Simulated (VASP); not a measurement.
# Fermi-Dirac smearing in AlNi

How do entropy and free energy of the electrons in AlNi grow with the Fermi-Dirac width, and how far does the Sommerfeld expansion hold?

Program: VASP 6.6.1. Level of theory: PBEsol, no spin polarisation; plane waves and PAW (Al, Ni), in the first sound run; inputs show where later runs differ. Results are calculated unless marked as measured.

The database entry behind the starting cell differs from later determinations by our own check (about 0.2 % short), so it need not match the best structure at ambient conditions.

**1. Starting point**

Symmetry: Pm-3m, No. 221, cubic system. Conventional cell: a = 2.881 Å, b = 2.881 Å, c = 2.881 Å, α = 90.00°, β = 90.00°, γ = 90.00°. Nearest to Al lie 8 Ni at 2.50 Å. Nearest to Ni lie 8 Al at 2.50 Å. Farther neighbours are not listed.

As a file:

```xyz
2
Lattice="2.8810 0.0000 0.0000 0.0000 2.8810 0.0000 0.0000 0.0000 2.8810" Properties=species:S:1:pos:R:3 pbc="T T T"
Al    0.0000    0.0000    0.0000
Ni    1.4405    1.4405    1.4405
```

**2. Relax the crystal, PBEsol**

The cell is relaxed and then held.

This step took 2 runs in a row; the last is shown.

Level: PBEsol, no spin polarisation; plane waves and PAW (Al, Ni).

INCAR

```
SYSTEM = AlNi
PREC = Accurate
ENCUT = 450
EDIFF = 1E-07
NELM = 120
ISMEAR = 1
SIGMA = 0.15
LREAL = .FALSE.
ALGO = Normal
GGA = PS
NBANDS = 12
LASPH = .TRUE.
LORBIT = 11
LWAVE = .FALSE.
LCHARG = .FALSE.
KPAR = 8
IBRION = 2
NSW = 40
ISIF = 3
EDIFFG = -0.005
POTIM = 0.4
```

POSCAR

```
AlNi
1.0
    2.8626133069      0.0000000000      0.0000000000
    0.0000000000      2.8626133069      0.0000000000
    0.0000000000      0.0000000000      2.8626133069
Al Ni
1 1
Direct
    0.0000000000      0.0000000000      0.0000000000
    0.5000000000      0.5000000000      0.5000000000
```

KPOINTS

```
Automatic mesh
0
Gamma
15 15 15
0 0 0
```

The projector-augmented-wave data sets are Al and Ni (PBE family, release 64).

Launch:

```console
$ mpirun -np 8 vasp_std
```

Log:

```text
[banner, memory and clock lines left out]
running    8 mpi-ranks, on    1 nodes
[...]
|                                                                             |
|           W    W    AA    RRRRR   N    N  II  N    N   GGGG   !!!           |
|           W    W   A  A   R    R  NN   N  II  NN   N  G    G  !!!           |
|           W    W  A    A  R    R  N N  N  II  N N  N  G       !!!           |
|           W WW W  AAAAAA  RRRRR   N  N N  II  N  N N  G  GGG   !            |
|           WW  WW  A    A  R   R   N   NN  II  N   NN  G    G                |
|           W    W  A    A  R    R  N    N  II  N    N   GGGG   !!!           |
|                                                                             |
|     For optimal performance we recommend to set                             |
|       NCORE = 2 up to number-of-cores-per-socket                            |
|     NCORE specifies how many cores store one orbital (NPAR=cpu/NCORE).      |
|     This setting can greatly improve the performance of VASP for DFT.       |
[...]
|     You enforced a specific xc type in the INCAR file but a different       |
|     [... a line on the potential file left out ...]
|     I HOPE YOU KNOW WHAT YOU ARE DOING!                                     |
|                                                                             |

 LDA part: xc-table for (Slater+PW92), standard interpolation
 POSCAR, INCAR and KPOINTS ok, starting setup
[...]
entering main loop
       N       E                     dE             d eps       ncg     rms          rms(c)
DAV:   1     0.355890764799E+02    0.35589E+02   -0.51011E+03  2976   0.101E+03
DAV:   2    -0.118692986993E+02   -0.47458E+02   -0.43685E+02  2960   0.181E+02
DAV:   3    -0.132075070837E+02   -0.13382E+01   -0.13276E+01  3452   0.364E+01
DAV:   4    -0.132259133329E+02   -0.18406E-01   -0.18401E-01  3252   0.394E+00
[...]
DAV:  12    -0.115844437268E+02    0.13956E-05   -0.38172E-06  3672   0.318E-02    0.467E-03
DAV:  13    -0.115844432630E+02    0.46380E-06   -0.26846E-07  2036   0.644E-03    0.204E-03
DAV:  14    -0.115844432719E+02   -0.89033E-08   -0.69028E-08  1716   0.235E-03
   1 F= -.11584443E+02 E0= -.11584190E+02  d E =-.115844E+02
[...]
reached required accuracy - stopping structural energy minimisation
```

Elapsed: 2.8 s, on 8 MPI ranks of Intel Xeon 6975P-C (Granite Rapids), shared host; peak memory 1.1 GiB.

The logs omit lines about the potential files and the build; timing stands in the text.

Parts of OUTCAR (step 2):

```text
  Total       -0.0037730     -0.0037730     -0.0037730     -0.0000000     -0.0000000      0.0000000
  in kB       -0.2576984     -0.2576984     -0.2576984     -0.0000000     -0.0000000      0.0000000
  external PRESSURE =      -0.2576984 kB  Pullay stress =       0.0000000 kB

 POSITION                                       TOTAL-FORCE (eV/Angst)
 -----------------------------------------------------------------------------------
      0.00000      0.00000      0.00000         0.000000      0.000000      0.000000
      1.43131      1.43131      1.43131         0.000000      0.000000      0.000000
 -----------------------------------------------------------------------------------
    total drift:                               -0.000000      0.000000     -0.000000

  FREE ENERGIE OF THE ION-ELECTRON SYSTEM (eV)
  ---------------------------------------------------
  free  energy   TOTEN  =       -11.5844432719 eV

  energy  without entropy=      -11.5836842038  energy(sigma->0) =      -11.58419025

 reached required accuracy - stopping structural energy minimisation

[... 3 further parts left out ...]
[key lines of the parts left out:]
E-fermi :  10.1700
```

Read from the output:

```
energy(sigma→0) of the program : -11.5842 eV
stress, compression positive   : xx, yy, zz -0.03, -0.03, -0.03 GPa
volume                         : 23.458 Å³
ionic steps                    : 1
```

**3. Tetrahedra, PBEsol**

Tetrahedra give the density of states at the Fermi level without smearing.

Level: PBEsol, no spin polarisation; plane waves and PAW (Al, Ni).

INCAR

```
SYSTEM = AlNi
PREC = Accurate
ENCUT = 450
EDIFF = 1E-08
NELM = 100
ISMEAR = -5
SIGMA = 0.15
LREAL = .FALSE.
ALGO = Normal
GGA = PS
NBANDS = 22
LASPH = .TRUE.
LORBIT = 11
LWAVE = .FALSE.
LCHARG = .FALSE.
KPAR = 2
ISIF = 2
NEDOS = 3001
```

POSCAR is that of step 2.

KPOINTS

```
Automatic mesh
0
Gamma
26 26 26
0 0 0
```

Launch:

```console
$ mpirun -np 2 vasp_std
```

Log:

```text
[banner, memory and clock lines left out]
running    2 mpi-ranks, on    1 nodes
[...]
[... a notice as in an earlier step ...]

 LDA part: xc-table for (Slater+PW92), standard interpolation
 POSCAR, INCAR and KPOINTS ok, starting setup
[...]
entering main loop
       N       E                     dE             d eps       ncg     rms          rms(c)
DAV:   1     0.474401867092E+02    0.47440E+02   -0.42639E+03 25790   0.553E+02
DAV:   2    -0.983004248540E+01   -0.57270E+02   -0.49806E+02 26570   0.141E+02
DAV:   3    -0.131871182344E+02   -0.33571E+01   -0.32668E+01 30228   0.331E+01
DAV:   4    -0.132264294808E+02   -0.39311E-01   -0.39290E-01 28788   0.331E+00
[...]
DAV:  12    -0.115861971970E+02    0.14281E-06   -0.15423E-06 36012   0.952E-03    0.366E-03
DAV:  13    -0.115861971104E+02    0.86655E-07   -0.32397E-08 29928   0.973E-04    0.534E-04
DAV:  14    -0.115861971018E+02    0.85943E-08   -0.57830E-09 19886   0.707E-04
   1 F= -.11586197E+02 E0= -.11586197E+02  d E =0.000000E+00
|                                                                             |
|           W    W    AA    RRRRR   N    N  II  N    N   GGGG   !!!           |
|           W    W   A  A   R    R  NN   N  II  NN   N  G    G  !!!           |
|           W    W  A    A  R    R  N N  N  II  N N  N  G       !!!           |
|           W WW W  AAAAAA  RRRRR   N  N N  II  N  N N  G  GGG   !            |
|           WW  WW  A    A  R   R   N   NN  II  N   NN  G    G                |
|           W    W  A    A  R    R  N    N  II  N    N   GGGG   !!!           |
|                                                                             |
|     Tetrahedron method does not include variations of the Fermi             |
|     occupations, so forces and stress will be inaccurate. We suggest        |
|     using a different smearing scheme ISMEAR = 1 or 2 for metals in         |
|     relaxations.                                                            |
|                                                                             |
```

It took 43 s on 2 MPI ranks; peak memory 0.65 GiB.

From OUTCAR (step 3):

```text
  Total       -0.0063603     -0.0063603     -0.0063603      0.0000000     -0.0000000      0.0000000
  in kB       -0.4344093     -0.4344093     -0.4344093      0.0000000     -0.0000000      0.0000000
  external PRESSURE =      -0.4344093 kB  Pullay stress =       0.0000000 kB

  FREE ENERGIE OF THE ION-ELECTRON SYSTEM (eV)
  ---------------------------------------------------
  free  energy   TOTEN  =       -11.5861971018 eV

  energy  without entropy=      -11.5861971018  energy(sigma->0) =      -11.58619710

[... 2 parts as in an earlier step ...]

[... 2 further parts left out ...]
[key lines of the parts left out:]
E-fermi :  10.1538
```

Numbers from this step:

| Quantity | Value |
| --- | --- |
| energy(sigma→0) of the program | -11.5862 eV |

The run ends at a pressure of -0.04 GPa.

**4. Electron temperature, PBEsol**

One member in full: SIGMA = 0.05 eV.

Level: PBEsol, no spin polarisation; plane waves and PAW (Al, Ni).

INCAR: that of step 3 with these lines changed.

```diff
@@ -5,4 +5,4 @@
 NELM = 100
-ISMEAR = -5
-SIGMA = 0.15
+ISMEAR = -1
+SIGMA = 0.05
 LREAL = .FALSE.
@@ -17,2 +17 @@
 ISIF = 2
-NEDOS = 3001
```

POSCAR is that of step 3.

KPOINTS is that of step 3.

Launch:

```console
$ mpirun -np 2 vasp_std
```

Log:

```text
[... set-up lines as in an earlier step ...]
 entering main loop
       N       E                     dE             d eps       ncg     rms          rms(c)
DAV:   1     0.474507339188E+02    0.47451E+02   -0.42639E+03 25790   0.553E+02
DAV:   2    -0.983689619410E+01   -0.57288E+02   -0.49663E+02 26570   0.141E+02
DAV:   3    -0.131944749087E+02   -0.33576E+01   -0.32534E+01 30228   0.330E+01
DAV:   4    -0.132337589173E+02   -0.39284E-01   -0.39257E-01 28788   0.331E+00
[...]
DAV:  12    -0.115895483843E+02    0.17945E-06   -0.18871E-06 35750   0.110E-02    0.367E-03
DAV:  13    -0.115895482911E+02    0.93175E-07   -0.40582E-08 30640   0.109E-03    0.569E-04
DAV:  14    -0.115895482844E+02    0.67612E-08   -0.62461E-09 19926   0.731E-04
   1 F= -.11589548E+02 E0= -.11586206E+02  d E =-.668456E-02
```

Elapsed: 38 s, on 2 MPI ranks; peak memory 0.58 GiB.

Parts of OUTCAR (step 4):

```text
  LATTYP: Found a simple cubic cell.
 ALAT       =     2.8626133069

 Subroutine GETGRP returns: Found 48 space group operations
 (whereof 48 operations were pure point group operations)

The static configuration has the point symmetry O_h .

 Found    560 irreducible k-points:

   dimension x,y,z NGX =    20 NGY =   20 NGZ =   20
   dimension x,y,z NGXF=    40 NGYF=   40 NGZF=   40

   ENCUT  =  450.0 eV  33.07 Ry    5.75 a.u.   4.95  4.95  4.95*2*pi/ulx,y,z

   NELECT =      13.0000    total number of electrons

 E-fermi :  10.1563

 k-point     1 :       0.0000    0.0000    0.0000
  band No.  band energies     occupation
    ...
      2       6.8239      2.00000
      3       6.8239      2.00000
      4       8.5724      2.00000
      5       8.5724      2.00000
      6       8.5724      2.00000
      7      15.7305      0.00000
      8      15.7305      0.00000
      9      15.7305      0.00000
     10      18.3617      0.00000
     11      18.3617      0.00000
    ...

 k-point     2 :       0.0385    0.0000    0.0000
  band No.  band energies     occupation
    ...
      2       6.8224      2.00000
      3       6.8305      2.00000
      4       8.5600      2.00000
      5       8.5600      2.00000
      6       8.5737      2.00000
      7      15.3801      0.00000
      8      15.7673      0.00000
      9      15.7673      0.00000
     10      18.3629      0.00000
     11      18.6867      0.00000
    ...

  Total       -0.0010109     -0.0010109     -0.0010109      0.0000000     -0.0000000      0.0000000
  in kB       -0.0690451     -0.0690451     -0.0690451      0.0000000     -0.0000000      0.0000000
  external PRESSURE =      -0.0690451 kB  Pullay stress =       0.0000000 kB

  FREE ENERGIE OF THE ION-ELECTRON SYSTEM (eV)
  ---------------------------------------------------
  free  energy   TOTEN  =       -11.5895482844 eV

  energy  without entropy=      -11.5828637209  energy(sigma->0) =      -11.58620600

 total charge
# of ion       s       p       d       tot
------------------------------------------
    1        0.385   0.421   0.000   0.806
    2        0.488   0.536   8.487   9.512
--------------------------------------------------
tot          0.873   0.958   8.487  10.318

[... 3 parts as in an earlier step ...]

[... 7 further parts left out ...]
```

Read from the output:

```
energy(sigma→0) of the program : -11.5862 eV
stress, compression positive   : xx, yy, zz -0.01, -0.01, -0.01 GPa
```

The run ends at a pressure of -0.01 GPa.

**5. The table**

Notes on database entries: that of Pm-3m AlNi differs from later determinations by our own check (about 0.2 % short).

The other members went through these steps as far as the tables show, on the same mesh; 7 runs are not shown. The session took 0.21 core hours (wall time by ranks) on a shared machine.

```tsv
width kT (eV)	temperature (K)	free energy less that of the narrowest width (meV/atom)	TS (meV/atom)	pressure (GPa)	shift of the Fermi level (eV)
0.025	290	0.000	0.862	-0.015	0.000
0.050	580	-1.263	3.342	-0.007	-0.004
0.075	870	-3.356	7.561	0.015	-0.003
0.100	1160	-6.314	13.602	0.052	0.000
0.150	1741	-14.904	31.103	0.164	0.013
0.200	2321	?	?	0.319	0.030
0.300	3481	-61.217	122.772	0.779	0.070
```

**6. The Sommerfeld expansion**

At low temperature TS = (π²/3) g (kT)², so TS, twice the difference of energy(sigma→0) and the free energy, over (π²/3)(kT)² is an effective density of states: 0.419, 0.406, 0.409, 0.413, 0.420, 0.415 states/eV/atom in the rows shown.

Fitting a parabola to the 6 known rows (σ: width in eV) gives g = − 0.06210 σ² + 0.03274 σ + 0.4113 in states/eV/atom; the residuals are 0.0049 states/eV/atom r.m.s.

At σ = 0.2 this predicts 0.415 states/eV/atom.

**7. Checking the prediction**

The calculation gives 0.419 states/eV/atom, so the prediction is 0.004 states/eV/atom too low.

The parabola in σ is an empirical guide, not the expansion itself. Tetrahedra give g = 0.406 states/eV/atom at the Fermi level, the limit that the series should reach at zero width.

**8. Summary of results**

```
density of states at the Fermi level, tetrahedra : 0.41 states/eV/atom
Sommerfeld coefficient from it                   : 0.96 mJ per mole of atoms and K²
pressure at the widest setting                   : 0.78 GPa
error of the predicted g                         : -0.004 states/eV/atom
```

In words: Against the tetrahedron value, the effective density of states stands at +3 % at 0.025 eV, +0 % at 0.05 eV, +2 % at 0.1 eV, +2 % at 0.3 eV. The leading term holds within a tenth at the widest setting. The bare coefficient lacks the electron-phonon enhancement of measured heat capacities.

[Lines on the potential files, build, host, timing and source positions are cut from VASP's logs without a mark.]

[Logs are printed without paths, hosts, clocks, repeated set-up lines and the standing remarks that a program may print on its own settings, such as how far it seeks lower states.]

[Hosts, paths, dates, database ids (printed as entryN), source tags and the programs' standing remarks are cut or masked in the printed files.]

[In band tables of VASP the shares of atoms and orbitals are scaled to a sum of 1 inside the atoms' spheres.]
